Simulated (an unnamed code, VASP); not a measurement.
**Sr7C16 in two plane-wave programs**

Aim: how closely do two programs agree when they are given the same cell, functional and k mesh? The structure shown is the end of the VASP relaxation below.

Method: plane waves, with VASP 6.6.1 beside it; single point at LDA, in the unnamed code.

## 1. The starting structure

The cell holds 23 atoms: 7 Sr and 16 C. Cell: a = 8.760 Å, b = 8.760 Å, c = 8.760 Å, α = 125.7°, β = 125.7°, γ = 80.4°. It derives from SrC2. Nearest the centre at fractional (0.000, 0.000, 0.250): C14 at 1.75 Å, C17 at 1.82 Å, Sr1 at 2.19 Å, C22 at 2.69 Å, C9 at 2.73 Å, C11 at 3.32 Å, C13 at 3.33 Å, C20 at 3.40 Å.

## 2. VASP: relaxation, LDA

This run makes the geometry at which the two programs are then compared.

Lines of VASP's logs that name or quote its potential files are left out.

File INCAR:

```
SYSTEM = Sr7C16
PREC = Normal
ENCUT = 400
EDIFF = 1E-05
NELM = 120
ISMEAR = 0
SIGMA = 0.05
LREAL = Auto
ALGO = Fast
GGA = CA
NBANDS = 90
LORBIT = 11
LWAVE = .FALSE.
LCHARG = .FALSE.
NCORE = 3
IBRION = 2
NSW = 60
ISIF = 2
EDIFFG = -0.05
POTIM = 0.4
MAXMIX = 40
ISYM = 0
```

File POSCAR:

```
Sr7C16
1.0
   -3.9971665446      3.9971665446      6.6916484964
    3.9971665446     -3.9971665446      6.6916484964
    3.9971665446      3.9971665446     -6.6916484964
Sr C
7 16
Direct
    0.0025493066      0.0013583781      0.5029200743
    0.0029320563      0.4974068597     -0.0009952084
    0.0019986421      0.4992014824      0.5001104904
    0.5008881139      0.0015528604      0.0008069585
    0.4988719573     -0.0025629195      0.4977499961
    0.4996623283      0.5010611294      0.0015975524
    0.4993687313      0.4980560108      0.4974004068
    0.3015592983      0.2976323498      0.0025479572
    0.2918303364      0.2897735063      0.4884914084
    0.2976766486      0.7960859383     -0.0005217381
    0.2934710811      0.8015514537      0.5025163275
    0.7994261821      0.3029188277      0.0067284527
    0.7929445473      0.2957817291      0.4945909646
    0.7927258274      0.7960691110     -0.0027978268
    0.7943069886      0.7964903051      0.4974562098
    0.2025150298      0.2026648779      0.0003279054
    0.2058915758      0.2051475015      0.5037149191
    0.2042636787      0.7003862258     -0.0002165983
    0.2018678153      0.7067486428      0.4995180916
    0.6995894268      0.2026633178     -0.0031742794
    0.7023972832      0.2018501730      0.5008178134
    0.7029844078      0.6997146977     -0.0022710800
    0.7026188002      0.7013078368      0.5024893262
```

File KPOINTS:

```
Automatic mesh
0
Gamma
2 2 2
0 0 0
```

Potentials, in the order of the species: Sr_sv and C (LDA family, release 64).

Launch:

```console
mpirun -np 3 vasp_std
```

Numbers of over 12 decimals in the logs are rounded to 6 here.

What it wrote:

```text
[banner, memory and clock lines left out]
running    3 mpi-ranks, on    1 nodes
 distrk:  each k-point on    3 cores,    1 groups
 distr:  one band on    3 cores,    1 groups

 POSCAR found type information on POSCAR SrC
 POSCAR found :  2 types and      23 ions
 LDA part: xc-table for (Slater(with rela. corr.)+CA(PZ))
 , standard interpolation
 POSCAR, INCAR and KPOINTS ok, starting setup
 FFT: planning ... GRIDC
 FFT: planning ... GRID_SOFT
 FFT: planning ... GRID
 WAVECAR not read
 entering main loop
       N       E                     dE             d eps       ncg     rms          rms(c)
DAV:   1     0.669254172706E+03    0.66925E+03   -0.55677E+04  1488   0.111E+03
DAV:   2    -0.110690187083E+03   -0.77994E+03   -0.74487E+03  1768   0.282E+02
DAV:   3    -0.180560594118E+03   -0.69870E+02   -0.68984E+02  1816   0.716E+01
DAV:   4    -0.184583399195E+03   -0.40228E+01   -0.40154E+01  2344   0.172E+01
DAV:   5    -0.184890173349E+03   -0.30677E+00   -0.30673E+00  2192   0.294E+00    0.429E+01
RMM:   6    -0.165507339319E+03    0.19383E+02   -0.43615E+01  1440   0.123E+01    0.296E+01
RMM:   7    -0.164292473807E+03    0.12149E+01   -0.28159E+01  1571   0.989E+00    0.268E+01
RMM:   8    -0.164443145491E+03   -0.15067E+00   -0.64154E+00  1872   0.484E+00    0.186E+01
RMM:   9    -0.164035729215E+03    0.40742E+00   -0.24950E+00  1905   0.270E+00    0.117E+01
RMM:  10    -0.164202829352E+03   -0.16710E+00   -0.34892E+00  1741   0.339E+00    0.665E+00
RMM:  11    -0.163763730074E+03    0.43910E+00   -0.92664E-01  1563   0.184E+00    0.433E+00
RMM:  12    -0.163590686977E+03    0.17304E+00   -0.31444E-01  1971   0.103E+00    0.262E+00
RMM:  13    -0.163564678902E+03    0.26008E-01   -0.11021E-01  2247   0.520E-01    0.206E+00
RMM:  14    -0.163535019288E+03    0.29660E-01   -0.42955E-02  2193   0.331E-01    0.143E+00
RMM:  15    -0.163527412122E+03    0.76072E-02   -0.21296E-02  2205   0.225E-01    0.121E+00
RMM:  16    -0.163518221255E+03    0.91909E-02   -0.95202E-03  2147   0.185E-01    0.907E-01
RMM:  17    -0.163506406947E+03    0.11814E-01   -0.12953E-02  1988   0.226E-01    0.195E-01
RMM:  18    -0.163506639814E+03   -0.23287E-03   -0.29950E-03  2256   0.108E-01    0.158E-01
RMM:  19    -0.163506651205E+03   -0.11391E-04   -0.14572E-03  2247   0.673E-02    0.101E-01
RMM:  20    -0.163506698684E+03   -0.47479E-04   -0.81773E-04  2036   0.508E-02    0.375E-02
RMM:  21    -0.163506725334E+03   -0.26650E-04   -0.44141E-04  1818   0.357E-02    0.172E-02
RMM:  22    -0.163506750148E+03   -0.24814E-04   -0.27722E-04  1639   0.256E-02    0.138E-02
WARNING in EDDRMM: call to ZHEGV failed, returncode =   6  3     35
WARNING in EDDRMM: call to ZHEGV failed, returncode =   6  3     31
RMM:  23    -0.163506758783E+03   -0.86350E-05   -0.10235E-04  1423   0.177E-02    0.102E-02
RMM:  24    -0.163506762444E+03   -0.36611E-05   -0.49920E-05  1277   0.140E-02
   1 F= -.16350676E+03 E0= -.16350072E+03  d E =-.163507E+03
[...]
WARNING in EDDRMM: call to ZHEGV failed, returncode =   6  3     64
[...]
WARNING in EDDRMM: call to ZHEGV failed, returncode =   6  3     55
[...]
WARNING in EDDRMM: call to ZHEGV failed, returncode =   6  3     32
WARNING in EDDRMM: call to ZHEGV failed, returncode =   8  4     34
[... from here on, the cycles between the ionic steps are left out ...]
   2 F= -.16007903E+03 E0= -.16007273E+03  d E =0.342773E+01
  32 F= -.16370560E+03 E0= -.16369648E+03  d E =-.790242E-03
  33 F= -.16370565E+03 E0= -.16369652E+03  d E =-.518791E-04
  34 F= -.16370579E+03 E0= -.16369662E+03  d E =-.193021E-03
  35 F= -.16370600E+03 E0= -.16369678E+03  d E =-.408539E-03
  36 F= -.16370616E+03 E0= -.16369681E+03  d E =-.569037E-03
  37 F= -.16370627E+03 E0= -.16369690E+03  d E =-.102097E-03
  38 F= -.16370647E+03 E0= -.16369704E+03  d E =-.303216E-03
  39 F= -.16370641E+03 E0= -.16369686E+03  d E =-.242702E-03
  40 F= -.16370652E+03 E0= -.16369704E+03  d E =-.353764E-03
  41 F= -.16370662E+03 E0= -.16369712E+03  d E =-.983146E-04
  42 F= -.16370687E+03 E0= -.16369733E+03  d E =-.355077E-03
  43 F= -.16370723E+03 E0= -.16369758E+03  d E =-.710901E-03
  44 F= -.16370730E+03 E0= -.16369746E+03  d E =-.780805E-03
  45 F= -.16370738E+03 E0= -.16369763E+03  d E =-.861578E-03
 curvature:  -4.58 expect dE=-0.818E-02 dE for cont linesearch -0.202E-05
 trial: gam= 1.62315 g(F)=  0.178E-02 g(S)=  0.000E+00 ort = 0.509E-04 (trialstep = 0.139E+00)
 search vector abs. value=  0.174E-01
 bond charge predicted
       N       E                     dE             d eps       ncg     rms          rms(c)
DAV:   1    -0.163707583950E+03   -0.20722E-03   -0.28628E-02  1464   0.517E-01    0.607E-02
RMM:   2    -0.163707570463E+03    0.13487E-04   -0.37516E-04  1440   0.635E-02    0.278E-02
RMM:   3    -0.163707572446E+03   -0.19836E-05   -0.49622E-05  1174   0.212E-02
  46 F= -.16370757E+03 E0= -.16369779E+03  d E =-.192185E-03
 trial-energy change:   -0.000192  1 .order   -0.000187   -0.000259   -0.000115
 step:   0.2491(harm=  0.2491)  dis= 0.00265  next Energy=  -163.707613 (dE=-0.233E-03)
 reached required accuracy - stopping structural energy minimisation
```

OUTCAR, selected parts (step 2):

```text
ion  position               nearest neighbor table
   1  0.003  0.001  0.503-  17 2.72  15 2.73  11 2.84  19 2.86  16 2.88   8 2.90  21 2.90  13 2.92
                            14 2.92  22 2.93   2 3.96   4 3.98   4 4.01   2 4.03   6 4.37   5 4.37
   2  0.003  0.497  0.999-  18 2.70  12 2.72  16 2.87   8 2.89  21 2.89  19 2.90  22 2.91  11 2.91
                            13 2.92  14 2.94   1 3.96   7 3.97   7 4.02   1 4.03   6 4.34   5 4.36
   3  0.002  0.499  0.500-  13 2.72  19 2.73  12 2.86  17 2.88   9 2.89  10 2.89  18 2.90  23 2.91
                            20 2.92  15 2.92   6 3.99   6 4.01   7 4.37   1 4.37   4 4.37   2 4.37
   4  0.501  0.002  0.001-  20 2.70  10 2.73  13 2.86   8 2.87  14 2.88  11 2.88  16 2.90  19 2.90
                            21 2.90  22 2.92   7 3.98   1 3.98   1 4.01   7 4.02   6 4.37   3 4.37
   5  0.499  0.997  0.498-  21 2.71  11 2.72  15 2.88  18 2.88  10 2.89  20 2.89   9 2.89  17 2.90
                            23 2.90  12 2.95   6 3.97   6 4.02   2 4.36   1 4.37   7 4.37   4 4.38
   6  0.500  0.501  0.002-   8 2.69  22 2.72  18 2.87  15 2.87  17 2.88  10 2.88  20 2.89  12 2.89
                            23 2.91   9 2.97   5 3.97   3 3.99   3 4.01   5 4.02   2 4.34   7 4.36
   7  0.499  0.498  0.497-  23 2.69   9 2.72   8 2.87  13 2.87  16 2.88  14 2.89  21 2.90  22 2.90
                            19 2.93  11 2.95   2 3.97   4 3.98   4 4.02   2 4.02   6 4.36   3 4.37
   8  0.302  0.298  0.003-  16 1.28   6 2.69   7 2.87   4 2.87   2 2.89   1 2.90
   9  0.292  0.290  0.488-  17 1.25   7 2.72   3 2.89   5 2.89   6 2.97
  10  0.298  0.796  0.999-  18 1.27   4 2.73   6 2.88   5 2.89   3 2.89
  11  0.293  0.802  0.503-  19 1.23   5 2.72   1 2.84   4 2.88   2 2.91   7 2.95
  12  0.799  0.303  0.007-  20 1.27   2 2.72   3 2.86   6 2.89   5 2.95
  13  0.793  0.296  0.495-  21 1.28   3 2.72   4 2.86   7 2.87   1 2.92   2 2.92
  14  0.793  0.796  0.997-  22 1.25   4 2.88   7 2.89   1 2.92   2 2.94
  15  0.794  0.796  0.497-  23 1.28   1 2.73   6 2.87   5 2.88   3 2.92
  16  0.203  0.203  0.000-   8 1.28   2 2.87   7 2.88   1 2.88   4 2.90
  17  0.206  0.205  0.504-   9 1.25   1 2.72   6 2.88   3 2.88   5 2.90
  18  0.204  0.700  1.000-  10 1.27   2 2.70   6 2.87   5 2.88   3 2.90
  19  0.202  0.707  0.500-  11 1.23   3 2.73   1 2.86   2 2.90   4 2.90   7 2.93
  20  0.700  0.203  0.997-  12 1.27   4 2.70   6 2.89   5 2.89   3 2.92
  21  0.702  0.202  0.501-  13 1.28   5 2.71   2 2.89   7 2.90   4 2.90   1 2.90
  22  0.703  0.700  0.998-  14 1.25   6 2.72   7 2.90   2 2.91   4 2.92   1 2.93
  23  0.703  0.701  0.502-  15 1.28   7 2.69   5 2.90   6 2.91   3 2.91

 Found      8 irreducible k-points:

   k-points           NKPTS =      8   k-points in BZ     NKDIM =      8   number of bands    NBANDS=     90

   dimension x,y,z NGX =    48 NGY =   48 NGZ =   48
   dimension x,y,z NGXF=    96 NGYF=   96 NGZF=   96

   ENCUT  =  400.0 eV  29.40 Ry    5.42 a.u.  14.28 14.28 14.28*2*pi/ulx,y,z

   NELECT =     134.0000    total number of electrons

 k-points in reciprocal lattice and weights: Automatic mesh
   0.00000000  0.00000000  0.00000000       0.125
   0.50000000  0.00000000 -0.00000000       0.125
   0.00000000  0.50000000 -0.00000000       0.125
   0.00000000  0.50000000  0.50000000       0.125
   0.50000000  0.00000000  0.50000000       0.125
   0.50000000  0.50000000 -0.00000000       0.125
   0.00000000  0.00000000  0.50000000       0.125
   0.50000000  0.50000000  0.50000000       0.125

 average (electrostatic) potential at core
       1 -38.5242       2 -38.5272       3 -38.2235       4 -38.5229       5 -38.2212
       6 -38.0197       7 -38.5272       8 -56.7777       9 -56.3650      10 -56.3418
      11 -56.4859      12 -56.3846      13 -56.4873      14 -57.0010      15 -56.3677
      16 -57.0233      17 -56.3637      18 -56.3400      19 -56.4842      20 -56.3822
      21 -56.4860      22 -56.7692      23 -56.3693

 E-fermi :   0.0541

 k-point     1 :       0.0000    0.0000    0.0000
  band No.  band energies     occupation
    ...
     63      -0.4639      2.00000
     64      -0.2777      2.00000
     65      -0.2648      2.00000
     66      -0.1314      2.00000
     67      -0.1295      2.00000
     68       0.2199      0.00000
     69       1.7658      0.00000
     70       1.7680      0.00000
     71       3.6004      0.00000
     72       3.7615      0.00000
    ...

 k-point     2 :       0.5000    0.0000   -0.0000
  band No.  band energies     occupation
    ...
     63      -0.4073      2.00000
     64      -0.3058      2.00000
     65      -0.2583      2.00000
     66      -0.2411      2.00000
     67       0.0115      1.77147
     68       0.1673      0.00137
     69       3.0060      0.00000
     70       3.0390      0.00000
     71       3.2418      0.00000
     72       3.2618      0.00000
    ...

 k-point     3 :       0.0000    0.5000   -0.0000
  band No.  band energies     occupation
    ...
     63      -0.4048      2.00000
     64      -0.3065      2.00000
     65      -0.2594      2.00000
     66      -0.2384      2.00000
     67       0.0102      1.78602
     68       0.1663      0.00151
     69       3.0080      0.00000
     70       3.0363      0.00000
     71       3.2395      0.00000
     72       3.2635      0.00000
    ...

  Total       -3.3675520     -3.3657644     -4.3764801     -0.0870980     -0.0318337     -0.0027914
  in kB      -12.6161632    -12.6094662    -16.3960011     -0.3263029     -0.1192616     -0.0104576
  external PRESSURE =     -13.8738768 kB  Pullay stress =       0.0000000 kB

  energy-cutoff  :      400.00
  volume of cell :      427.66
      direct lattice vectors                 reciprocal lattice vectors
    -3.997166545  3.997166545  6.691648496     0.000000000  0.125088608  0.074720004
     3.997166545 -3.997166545  6.691648496     0.125088608  0.000000000  0.074720004
     3.997166545  3.997166545 -6.691648496     0.125088608  0.125088608  0.000000000

 POSITION                                       TOTAL-FORCE (eV/Angst)
 -----------------------------------------------------------------------------------
      1.99484      1.99450     10.03557         0.019593      0.007712      0.010523
      2.00064      5.98908      3.34629        -0.008814      0.015905      0.021352
      3.99450     -0.00064      0.00124         0.004792      0.008713     -0.012662
      5.99510      1.99825      3.34492         0.014555     -0.025835      0.013120
      3.99496     -0.00131      6.69180        -0.010326      0.002761     -0.008049
      3.98863      4.00107     -0.00025         0.022182     -0.014980     -0.037701
      1.99919      1.99911      3.34145        -0.008998     -0.029187      0.022717
      3.99248      4.00052     -2.75125        -0.006495      0.008842      0.047990
      2.04629      2.04835      0.62547        -0.002569     -0.001237     -0.004555
      1.93713     -1.93590      7.32191         0.000331     -0.004865     -0.001013
      3.99880     -0.00455      3.97156         0.000329      0.002593      0.003442
      2.05052      5.94268      0.62935        -0.012821      0.013865     -0.009496
     -0.00413      3.98759      3.97120         0.001983      0.006018      0.007379
      4.01248      3.97779      3.99147         0.002263     -0.003110      0.015337
      1.94232      1.94535      7.31928         0.004210      0.004838     -0.011086
      4.00514      3.97950     -4.00790         0.008445     -0.004083     -0.042598
      2.05349      2.05240     -0.62821        -0.008130     -0.005275      0.000935
      5.92792      2.06159     -0.62324         0.002771     -0.005560     -0.015402
      3.99499     -0.00073      2.71883        -0.002394     -0.001701      0.000993
      2.05341      5.93575     -0.62443        -0.017107      0.015497     -0.000414
      0.00435      4.00117      2.71855        -0.003781     -0.003742      0.000908
      3.98647      4.00131      2.73491        -0.001650      0.006739      0.005085
      1.94364      1.94181      6.06550         0.001632      0.006092     -0.006806
 -----------------------------------------------------------------------------------
    total drift:                               -0.000106      0.006308      0.009816

  FREE ENERGIE OF THE ION-ELECTRON SYSTEM (eV)
  ---------------------------------------------------
  free  energy   TOTEN  =      -163.7075724462 eV

  energy  without entropy=     -163.6879996356  energy(sigma->0) =     -163.69778604

 reached required accuracy - stopping structural energy minimisation

 total charge
# of ion       s       p       d       tot
------------------------------------------
    1        2.010   5.784   0.193   7.987
    2        2.010   5.783   0.193   7.987
    3        2.008   5.786   0.186   7.980
    4        2.010   5.784   0.193   7.987
    5        2.008   5.786   0.187   7.980
    6        2.013   5.794   0.218   8.025
    7        2.010   5.783   0.193   7.987
    8        0.941   1.572   0.000   2.513
    9        0.936   1.570   0.000   2.506
   10        0.936   1.571   0.000   2.507
   11        0.931   1.598   0.000   2.530
   12        0.936   1.569   0.000   2.505
   13        0.931   1.598   0.000   2.530
   14        0.940   1.526   0.000   2.466
   15        0.936   1.569   0.000   2.505
   16        0.940   1.523   0.000   2.463
   17        0.936   1.570   0.000   2.506
   18        0.935   1.571   0.000   2.507
   19        0.931   1.599   0.000   2.530
   20        0.936   1.569   0.000   2.505
   21        0.931   1.599   0.000   2.530
   22        0.941   1.574   0.000   2.515
   23        0.936   1.569   0.000   2.505
--------------------------------------------------
tot         29.042  65.647   1.363  96.052

[... 3 further parts left out ...]
```

CONTCAR:

```
Sr7C16
   1.00000000000000
    -3.9971665446000002    3.9971665446000002    6.6916484964000000
     3.9971665446000002   -3.9971665446000002    6.6916484964000000
     3.9971665446000002    3.9971665446000002   -6.6916484964000000
  Sr              C
     7    16
Direct
     0.9993471712974021    0.9993901864568775    0.4990210507708138
     0.9992000451697849    0.5002920719057693    0.9994232224023593
     0.0000127348175931    0.4997587439218342    0.4995864716783749
     0.4998906861961775    0.9998504024720998    0.9998767835935563
     0.4998482676951240    0.9997361264499478    0.4995611064076078
     0.5004688280423427    0.4989134792247273    0.9994200316848620
     0.4997383976396433    0.4997482343357781    0.5001409772394261
     0.2948458033967052    0.2938409933432014    0.9998333575666972
     0.3029596635127616    0.3027027329311779    0.5121927436190347
     0.3049336627483271    0.7894058028096929    0.0001528348275281
     0.2961851498099569    0.7969595263426179    0.4996352534420120
     0.7903861101228783    0.3035217623913873    0.9998580522149215
     0.7955296976712102    0.2962110327455228    0.4982852197934406
     0.7958194145910747    0.8001576527115585    0.9994917561497366
     0.7902376888251637    0.7898580348150787    0.4863032078291417
     0.1983200640165015    0.2015274708975244    0.9987882599311527
     0.2097920294506541    0.2099284237912381    0.5135998994637936
     0.2113131541468756    0.6949471027759496    0.9993972582801305
     0.2030593897136713    0.7028784318632857    0.4996360519852934
     0.6958376474816399    0.2102013802180430    0.9993535945587018
     0.7036303461116979    0.2036745519853127    0.5010451166617388
     0.7048710595660845    0.7030142768867523    0.9991798227574152
     0.6961130511767257    0.6963418743246186    0.4860260505422567
```

[end of part 1 of 2]

[Lines on the potential files, build, host, timing and source positions are cut from VASP's logs without a mark.]

[Logs are printed without paths, hosts, clocks, repeated set-up lines and the standing remarks that a program may print on its own settings, such as how far it seeks lower states.]

[Hosts, paths, dates, database ids (printed as entryN), source tags and the programs' standing remarks are cut or masked in the printed files.]
